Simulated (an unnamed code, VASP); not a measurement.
## YCl3 (YCl3 monolayer (from C2/m)) in two plane-wave programs

One calculation is typed for both programs; each brings its own data sets. How far apart do they land? The cell is taken from a series of runs on this material, whose earlier steps may have relaxed, scaled, displaced or heated it; both programs get it as it stands.

Method: plane waves, with VASP 6.6.1 beside it; PBE0, in the unnamed code.

### Step 1. Starting point

The cell holds 8 atoms: 2 Y and 6 Cl. Its edges and angles: a = 6.979 Å, b = 6.979 Å, c = 33.000 Å, α = 90.0°, β = 90.0°, γ = 119.9°. Vacuum lies along c.

Structure file:

```
Y Cl
1.0
     6.97926   -0.00839    0.00000
    -3.47683    6.05159    0.00000
     0.00000    0.00000   33.00000
Y Cl
2 6
Direct
  0.70463 0.03812 0.50000
  0.03812 0.70463 0.50000
  0.99594 0.99594 0.54542
  0.37153 0.74660 0.54540
  0.74660 0.37153 0.54540
  0.74681 0.74681 0.45458
  0.99616 0.37122 0.45460
  0.37122 0.99616 0.45460
```

### Step 2. The unnamed code: single point, PBE0

The unnamed code runs on its default PAW (the set named soft_2) files.

With cell and atoms fixed, the geometry can't cause a difference; cores, projectors, grids and the points listed under the comparison can.

Contents of input.yaml:

```yaml
crystal:
  lattice:
    - [6.9792559126, -0.0083921536, 0.0]
    - [-3.4768347088, 6.0515868935, 0.0]
    - [0.0, 0.0, 33.0]
  atoms:
    - { symbol: "Y", position: [0.7046322419, 0.0381217581, 0.5] }
    - { symbol: "Y", position: [0.0381217581, 0.7046322419, 0.5] }
    - { symbol: Cl, position: [-0.0040565965, -0.0040565965, 0.5454211724] }
    - { symbol: Cl, position: [0.3715344456, 0.7465968374, 0.5453983513] }
    - { symbol: Cl, position: [0.7465968374, 0.3715344456, 0.5453983513] }
    - { symbol: Cl, position: [0.7468105965, 0.7468105965, 0.4545788276] }
    - { symbol: Cl, position: [-0.0038428374, 0.3712195544, 0.4546016487] }
    - { symbol: Cl, position: [0.3712195544, -0.0038428374, 0.4546016487] }
  periodic: [true, true, false]
basis:
  ecutwfc: 420
  xc_grid: 2
hamiltonian:
  xc: pbe0
kpoints:
  mp_grid: { grid: [2, 2, 1] }
scf:
  occupations: { method: fixed }
  max_iter: 80
output:
  forces: true
  eigenvalues: true
  write_potential: true
  volumetric_format: npy
```

Run with:

```sh
> dft run input.yaml --threads 4 --pin off --max-ram 10362MiB --backend cpu --events-out ev --progress --plain --runs-dir out
```

Numbers of over 12 decimals in the logs are rounded to 6 here.

Output:

```text
Engine: dft, aarch64-unknown-linux-gnu
Pseudopotentials: kind: paw
Pseudopotential: Y, paw, valence charge 11, recommended cutoff 420 eV (normal), Y.paw
Pseudopotential: Cl, paw, valence charge 7, recommended cutoff 420 eV (normal), Cl.paw
Functional definition: PBE0
  parameter a = 0.25
  parameter kappa = 0.804
  parameter beta = 0.066725
  exchange = (1 - a)*pbe_x(kappa = kappa, mu = beta*pi^2/3) + a*exact_x
  correlation = pbe_c(beta = beta)
davidson cushion auto → on  (no smearing: the cushion is to keep the highest requested band from converging to the state above it; pin scf.eigensolver.cushion to override)
Crystal: 8 atoms, lattice volume = 1392.811 Å³
Basis set: ecut = 420 eV, 27281 PW (Γ), exchange–correlation on 96×96×450 points (8 copies of the dense FFT grid, shifted against one another)
Bands: 40, of which v1, the nominal top of the filled ones, is band 32 counted from 1 (31 counted from 0)
Symmetry: 4 space group operations
Space group: C2/m (ITA 12), of the structure as read, at distance tolerance 1.1e-4 Å
k-points: 3 of 4
Non-local potential: Y, projectors of the file, l = 0: 3, l = 1: 2, l = 2: 2, l = 3: 1
Non-local potential: Cl, projectors of the file, l = 0: 2, l = 1: 2, l = 2: 2
PAW form: soft (Blöchl's): semilocal exchange-correlation on the pseudo side does not see the compensation charge
PAW frozen core: Y, regenerated for the run's functional, and the local potential with it (the file was generated under x = pbe(κ = 0.804, μ = 0.219515), c = pbe(β = 0.066725))
PAW frozen core: Cl, regenerated for the run's functional, and the local potential with it (the file was generated under x = pbe(κ = 0.804, μ = 0.219515), c = pbe(β = 0.066725))
PAW one-centre angular grid: Y, 590 points (default); XC on 64 Gauss nodes
PAW one-centre angular grid: Cl, 110 points (default); XC on 64 Gauss nodes
Initial density: superposition of atomic densities (neutral atoms: chi_scale 0, normalization atom), corrected by the library's trained network
Initial wavefunctions: pseudopotential atomic-orbital guess
Functional: x = pbe(κ = 0.804, μ = 0.219515), c = pbe(β = 0.066725), warm-up for x = 0.75 pbe(κ = 0.804, μ = 0.219515) + 0.25 exact, c = pbe(β = 0.066725)
SCF iter   1: F=—  HF=-14192.818786 eV  |F-HF|=—  |Δ(HF+E_count)|=         —  Δρ=6.16e-4  dr2=5.66e-3  ethr=1.77e-3  ⟨swp⟩=9.7  Hψ=564  notcnv=0
preconditioner: auto → none  [insulator: Δε(μ)=5.112 eV  Ē_g=9.760 eV  n_scr=94 (ndim 8)  ℏωp=6.9 eV  f_vac=0.799]
SCF iter   2: F=—  HF=-14192.828727 eV  |F-HF|=—  |Δ(HF+E_count)|=   9.94e-3  Δρ=4.59e-4  dr2=5.42e-3  ethr=8.84e-6  ⟨swp⟩=6.3  Hψ=489  notcnv=0  defer=1
SCF iter   3: F=-14192.827413 eV  HF=-14192.827351 eV  |F-HF|=6.24e-5  |Δ(HF+E_count)|=   1.38e-3  Δρ=2.18e-4  dr2=6.36e-4  ethr=8.46e-6  ⟨swp⟩=3.3  Hψ=327  notcnv=0  defer=1
SCF 1 stopped early in 3 iterations: F = -14192.827413 eV  dr2 = 6.36e-4
  greatest PAW one-centre occupation: 0.993 electrons in one spin orbital (limit 2), on the Y atom at site 1 (counted from 0), in its partial waves of l = 0
Initial density: handed on by an earlier stage of this run
Initial wavefunctions: those handed on with the density
Functional: x = 0.75 pbe(κ = 0.804, μ = 0.219515) + 0.25 exact, c = pbe(β = 0.066725)
Frozen-core exchange: fock
SCF iter   1: F=—  HF=-14203.407558 eV  |F-HF|=—  |Δ(HF+E_count)|=         —  Δρ=1.74e-3  dr2=8.44e-2  ethr=9.94e-6  ⟨swp⟩=14.7  Hψ=583  notcnv=1
preconditioner: auto → none  [insulator: Δε(μ)=7.505 eV  Ē_g=12.552 eV  n_scr=94 (ndim 8)  ℏωp=6.9 eV  f_vac=0.799]
SCF iter   2: F=—  HF=-14203.377808 eV  |F-HF|=—  |Δ(HF+E_count)|=   2.97e-2  Δρ=8.13e-4  dr2=1.04e-2  ethr=9.94e-6  ⟨swp⟩=5.0  Hψ=431  notcnv=0
SCF iter   3: F=—  HF=-14203.397310 eV  |F-HF|=—  |Δ(HF+E_count)|=   1.95e-2  Δρ=4.74e-4  dr2=3.48e-3  ethr=9.94e-6  ⟨swp⟩=4.3  Hψ=345  notcnv=0  defer=1
iter 4 solved again at ethr=3.77e-7 eV; its pass at ethr=5.15e-6 eV (dr2=2.41e-4 eV) is discarded
SCF iter   4: F=—  HF=-14203.396163 eV  |F-HF|=—  |Δ(HF+E_count)|=   1.15e-3  Δρ=1.74e-4  dr2=3.92e-4  ethr=3.77e-7  ⟨swp⟩=3.3  Hψ=580  notcnv=0
SCF iter   5: F=—  HF=-14203.396985 eV  |F-HF|=—  |Δ(HF+E_count)|=   8.22e-4  Δρ=7.09e-5  dr2=1.75e-4  ethr=3.77e-7  ⟨swp⟩=5.7  Hψ=366  notcnv=0  defer=1
SCF iter   6: F=-14203.396930 eV  HF=-14203.396931 eV  |F-HF|=1.43e-6  |Δ(HF+E_count)|=   5.37e-5  Δρ=1.23e-5  dr2=2.95e-6  ethr=2.52e-7  ⟨swp⟩=4.7  Hψ=349  notcnv=0  defer=2
SCF 2 stopped early in 6 iterations: F = -14203.396930 eV  dr2 = 2.95e-6
  Residual-converged pass: ⟨swp⟩=6.0  Hψ=498  notcnv=0  max |occ|·‖R‖ = 6.0e-6 eV (tolerance 6.7e-6 eV)  dr2=3.06e-6  dr2_onsite=7.33e-8  max |Δocc| = 0.0e0
  greatest PAW one-centre occupation: 0.995 electrons in one spin orbital (limit 2), on the Y atom at site 1 (counted from 0), in its partial waves of l = 0
hybrid outer 1: dexx = +2.542e-2 eV, tail = 1.96e-5 eV
Frozen-core exchange: fock
SCF iter   1: F=—  HF=-14203.396979 eV  |F-HF|=—  |Δ(HF+E_count)|=         —  Δρ=1.37e-5  dr2=8.04e-7  ethr=1.53e-7  ⟨swp⟩=5.7  Hψ=295  notcnv=0
preconditioner: auto → none  [insulator: Δε(μ)=7.336 eV  Ē_g=12.375 eV  n_scr=94 (ndim 8)  ℏωp=6.9 eV  f_vac=0.801]
SCF iter   2: F=—  HF=-14203.396979 eV  |F-HF|=—  |Δ(HF+E_count)|=   7.39e-8  Δρ=6.26e-6  dr2=1.77e-7  ethr=1.06e-9  ⟨swp⟩=5.7  Hψ=379  notcnv=0
SCF iter   3: F=—  HF=-14203.396979 eV  |F-HF|=—  |Δ(HF+E_count)|=   5.74e-7  Δρ=1.39e-6  dr2=6.42e-8  ethr=1.83e-10  ⟨swp⟩=5.3  Hψ=382  notcnv=0  defer=10
SCF iter   4: F=—  HF=-14203.396979 eV  |F-HF|=—  |Δ(HF+E_count)|=   2.31e-8  Δρ=1.72e-7  dr2=2.25e-9  ethr=9.60e-11  ⟨swp⟩=5.0  Hψ=352  notcnv=0  defer=2
SCF iter   5: F=-14203.396979 eV  HF=-14203.396979 eV  |F-HF|=7.59e-10  |Δ(HF+E_count)|=   1.99e-8  Δρ=2.44e-7  dr2=1.26e-9  ethr=1.00e-12  ⟨swp⟩=13.3  Hψ=510  notcnv=0
SCF 3 converged in 5 iterations: F = -14203.396979 eV  dr2 = 1.26e-9
  Residual-converged pass: ⟨swp⟩=3.0  Hψ=241  notcnv=0  max |occ|·‖R‖ = 8.7e-7 eV (tolerance 8.9e-7 eV)  dr2=1.25e-9  dr2_onsite=1.47e-11  max |Δocc| = 0.0e0
hybrid outer 2: dexx = +8.665e-7 eV, tail = 1.02e-8 eV, Δε = 1.99e-3 eV (about 4.57e-5 eV left of the loop's levels), ΔF = 2.27e-3 eV/Å (tail 2.54e-4)
the search or the solves at the SCF's close seem to have found levels that the self-consistency loop had missed (the run counts 2). By its estimate they hold under 1e-12 electrons; where the run keeps them, the occupations were computed again with them
WARN: The output density's exchange-correlation potential varies sharply where the density is thin. Do not read a vacuum level from v_tot or v_xc, or from such a field of the output density. On a cell that repeats whose density bears no net charge and no dipole along the vacuum's axis use v_es (v_loc + v_h of the components); under efield.dipole_correction with no amplitude use v_es + v_field, which holds any externa [...]
hybrid SCF converged: 2 outer / 11 inner (+3 warm-up), last move |dexx| = 8.66e-7 eV, tail = 1.02e-8 eV
Stability not checked: this state was not tested for a lower state beside it, because the functional holds exact exchange (a hybrid, or Hartree-Fock), whose exchange loop this test does not read (fock_operator; see scf.lower_state_search)
Free energy (F): -14203.396979 eV
Frozen-core exchange: fock
Harris-Foulkes:  -14203.396979 eV  (|F-HF|=7.59e-10)
Internal energy: -14203.396979 eV  (E = F + TS)
E sigma→0 (E₀):  -14203.396979 eV
Fermi energy:    -9.777996 eV
--- Per-component energies (eV) ---
  E_band       = -1254.017861
  E_kinetic    = 1571.106119
  E_local      = -62566.650645  (includes V_loc(G=0)·N_el)
  E_nonlocal   = 267.893632
  E_hartree    = 30407.823919
  E_xc         = -762.849379
  E_vxc        = -871.946090  (∫ρ·V_xc dr)
  E_exx        = -172.787695  (= α·E_x^exact, valence–valence)
  E_paw        = -9670.429450  (= ΣΔE_a)
  E_vpaw       = -124.495032  (= ΣTr[D̂ρ^β])
  E_aug_tail   = 0.000543  (compensation charges beyond the density's cutoff)
  E_ewald      = 26723.856409
  E_core_change = -1.360434  (= ΣΔE_core)
  E_smearing   = -0.000000  (= −TS)
  E_closure    = -0.000000  (closes the sum)
  Σ components = -14203.396979   (vs F -14203.396979, Δ=0.00e0)
--- Forces (eV/Å), atoms counted from 1 ---
  atom   1  Y      0.00040926    -0.00023719     0.00000000
  atom   2  Y     -0.00040926     0.00023719    -0.00000000
  atom   3  Cl    -0.02582313    -0.04455610    -0.10380509
  atom   4  Cl    -0.02641357     0.04532416    -0.10450148
  atom   5  Cl     0.05245766    -0.00038681    -0.10450148
  atom   6  Cl     0.02582313     0.04455610     0.10380509
  atom   7  Cl    -0.05245766     0.00038681     0.10450148
  atom   8  Cl     0.02641357    -0.04532416     0.10450148
  max |Σ_I F_I| component: 2.78e-17 eV/Å
--- Band table (eV) ---
  k-point 0: bands = [... 28 lower, -9.8796, -9.8584, -9.8443, -9.8429, -2.0641, -1.8573, -1.8568, -1.8505, ... 4 higher]
  k-point 1: bands = [... 28 lower, -9.9379, -9.9131, -9.8101, -9.7780, -2.4418, -2.3195, -1.9451, -1.8792, ... 4 higher]
  k-point 2: bands = [... 28 lower, -9.9369, -9.9135, -9.8098, -9.7799, -2.4417, -2.3191, -1.9463, -1.8795, ... 4 higher]
  the weakly bound empty levels are not read free of the cell's end (exact_exchange)
```

It took 2.4 min on 4 threads of Arm Neoverse V1, shared host; peak memory 3.1 GiB.

### Step 3. VASP: single point, PBE0

The same cell, functional and mesh now go to VASP, with its own data sets.

Lines of VASP's logs that name or quote its potential files are left out.

The run reads the wave functions of an earlier VASP run, which isn't shown here.

Contents of INCAR:

```
SYSTEM = YCl3
PREC = Accurate
ENCUT = 400
EDIFF = 1E-06
NELM = 100
ISMEAR = 0
SIGMA = 0.01
LREAL = .FALSE.
ALGO = Normal
LHFCALC = .TRUE.
AEXX = 0.25
GGA = PE
LASPH = .TRUE.
NBANDS = 40
PRECFOCK = Fast
LORBIT = 11
LWAVE = .FALSE.
LCHARG = .FALSE.
ISIF = 2
LDIPOL = .TRUE.
IDIPOL = 3
DIPOL = 0.5 0.5 0.5
LVHAR = .TRUE.
```

Contents of POSCAR:

```
YCl3
1.0
    6.9792559126     -0.0083921536      0.0000000000
   -3.4768347088      6.0515868935      0.0000000000
    0.0000000000      0.0000000000     33.0000000000
Y Cl
2 6
Direct
    0.7046322419      0.0381217581      0.5000000000
    0.0381217581      0.7046322419      0.5000000000
    0.9959434035      0.9959434035      0.5454211724
    0.3715344456      0.7465968374      0.5453983513
    0.7465968374      0.3715344456      0.5453983513
    0.7468105965      0.7468105965      0.4545788276
    0.9961571626      0.3712195544      0.4546016487
    0.3712195544      0.9961571626      0.4546016487
```

Contents of KPOINTS:

```
Automatic mesh
0
Gamma
2 2 1
0 0 0
```

PAW data sets: Y_sv and Cl (PBE family, release 64).

Run with:

```sh
> export OMP_NUM_THREADS=3
> mpirun -np 1 vasp_std
```

Output:

```text
[banner, memory and clock lines left out]
running    1 mpi-ranks, on    1 nodes
 distrk:  each k-point on    1 cores,    1 groups
 distr:  one band on    1 cores,    1 groups
 Offloading initialized ...    1 GPUs detected
 POSCAR found type information on POSCAR Y Cl
 POSCAR found :  2 types and       8 ions
 LDA part: xc-table for (Slater+PW92), standard interpolation
 found WAVECAR, reading the header
 POSCAR, INCAR and KPOINTS ok, starting setup
 FFT: planning ... GRIDC
 FFT: planning ... GRID_SOFT
 FFT: planning ... GRID
 reading WAVECAR
 the WAVECAR file was read successfully
 initial charge from wavefunction
 entering main loop
       N       E                     dE             d eps       ncg     rms          rms(c)
DAV:   1    -0.539607707740E+02   -0.53961E+02   -0.92720E-01   336   0.475E+00    0.206E+00
DAV:   2    -0.539693733827E+02   -0.86026E-02   -0.73415E-02   312   0.129E+00    0.140E+00
DAV:   3    -0.539582246611E+02    0.11149E-01   -0.18315E-02   320   0.665E-01    0.981E-01
DAV:   4    -0.539567191204E+02    0.15055E-02   -0.93297E-03   352   0.384E-01    0.931E-01
DAV:   5    -0.539566238067E+02    0.95314E-04   -0.16310E-03   368   0.138E-01    0.677E-01
DAV:   6    -0.539565556218E+02    0.68185E-04   -0.30351E-04   352   0.610E-02    0.410E-01
DAV:   7    -0.539565530446E+02    0.25772E-05   -0.88959E-05   336   0.376E-02    0.239E-01
DAV:   8    -0.539565692056E+02   -0.16161E-04   -0.22329E-05   336   0.188E-02    0.137E-01
DAV:   9    -0.539565844035E+02   -0.15198E-04   -0.52545E-06   288   0.103E-02    0.809E-02
DAV:  10    -0.539565968346E+02   -0.12431E-04   -0.19026E-06   208   0.697E-03    0.477E-02
DAV:  11    -0.539566065450E+02   -0.97104E-05   -0.11713E-06   184   0.524E-03    0.285E-02
DAV:  12    -0.539566141628E+02   -0.76178E-05   -0.74843E-07   184   0.429E-03    0.168E-02
DAV:  13    -0.539566199543E+02   -0.57915E-05   -0.50749E-07   184   0.321E-03    0.101E-02
DAV:  14    -0.539566246332E+02   -0.46789E-05   -0.34911E-07   184   0.261E-03    0.603E-03
DAV:  15    -0.539566281403E+02   -0.35071E-05   -0.26632E-07   184   0.205E-03    0.380E-03
DAV:  16    -0.539566310378E+02   -0.28975E-05   -0.18802E-07   184   0.168E-03    0.251E-03
DAV:  17    -0.539566332287E+02   -0.21909E-05   -0.14606E-07   184   0.137E-03    0.184E-03
DAV:  18    -0.539566350518E+02   -0.18231E-05   -0.10863E-07   184   0.115E-03    0.146E-03
DAV:  19    -0.539566364326E+02   -0.13808E-05   -0.85020E-08   184   0.967E-04    0.124E-03
DAV:  20    -0.539566376118E+02   -0.11792E-05   -0.66844E-08   184   0.834E-04    0.111E-03
DAV:  21    -0.539566384759E+02   -0.86406E-06   -0.51976E-08   184   0.716E-04
   1 F= -.53956638E+02 E0= -.53956638E+02  d E =-.960703E-13
```

(Part 1 of 2 ends here.)

[Lines on the potential files, build, host, timing and source positions are cut from VASP's logs without a mark.]

[Logs are printed without paths, hosts, clocks, repeated set-up lines and the standing remarks that a program may print on its own settings, such as how far it seeks lower states.]

[Hosts, paths, dates, database ids (printed as entryN), source tags and the programs' standing remarks are cut or masked in the printed files.]

[VASP runs that did not converge can be left out without a line of their own.]
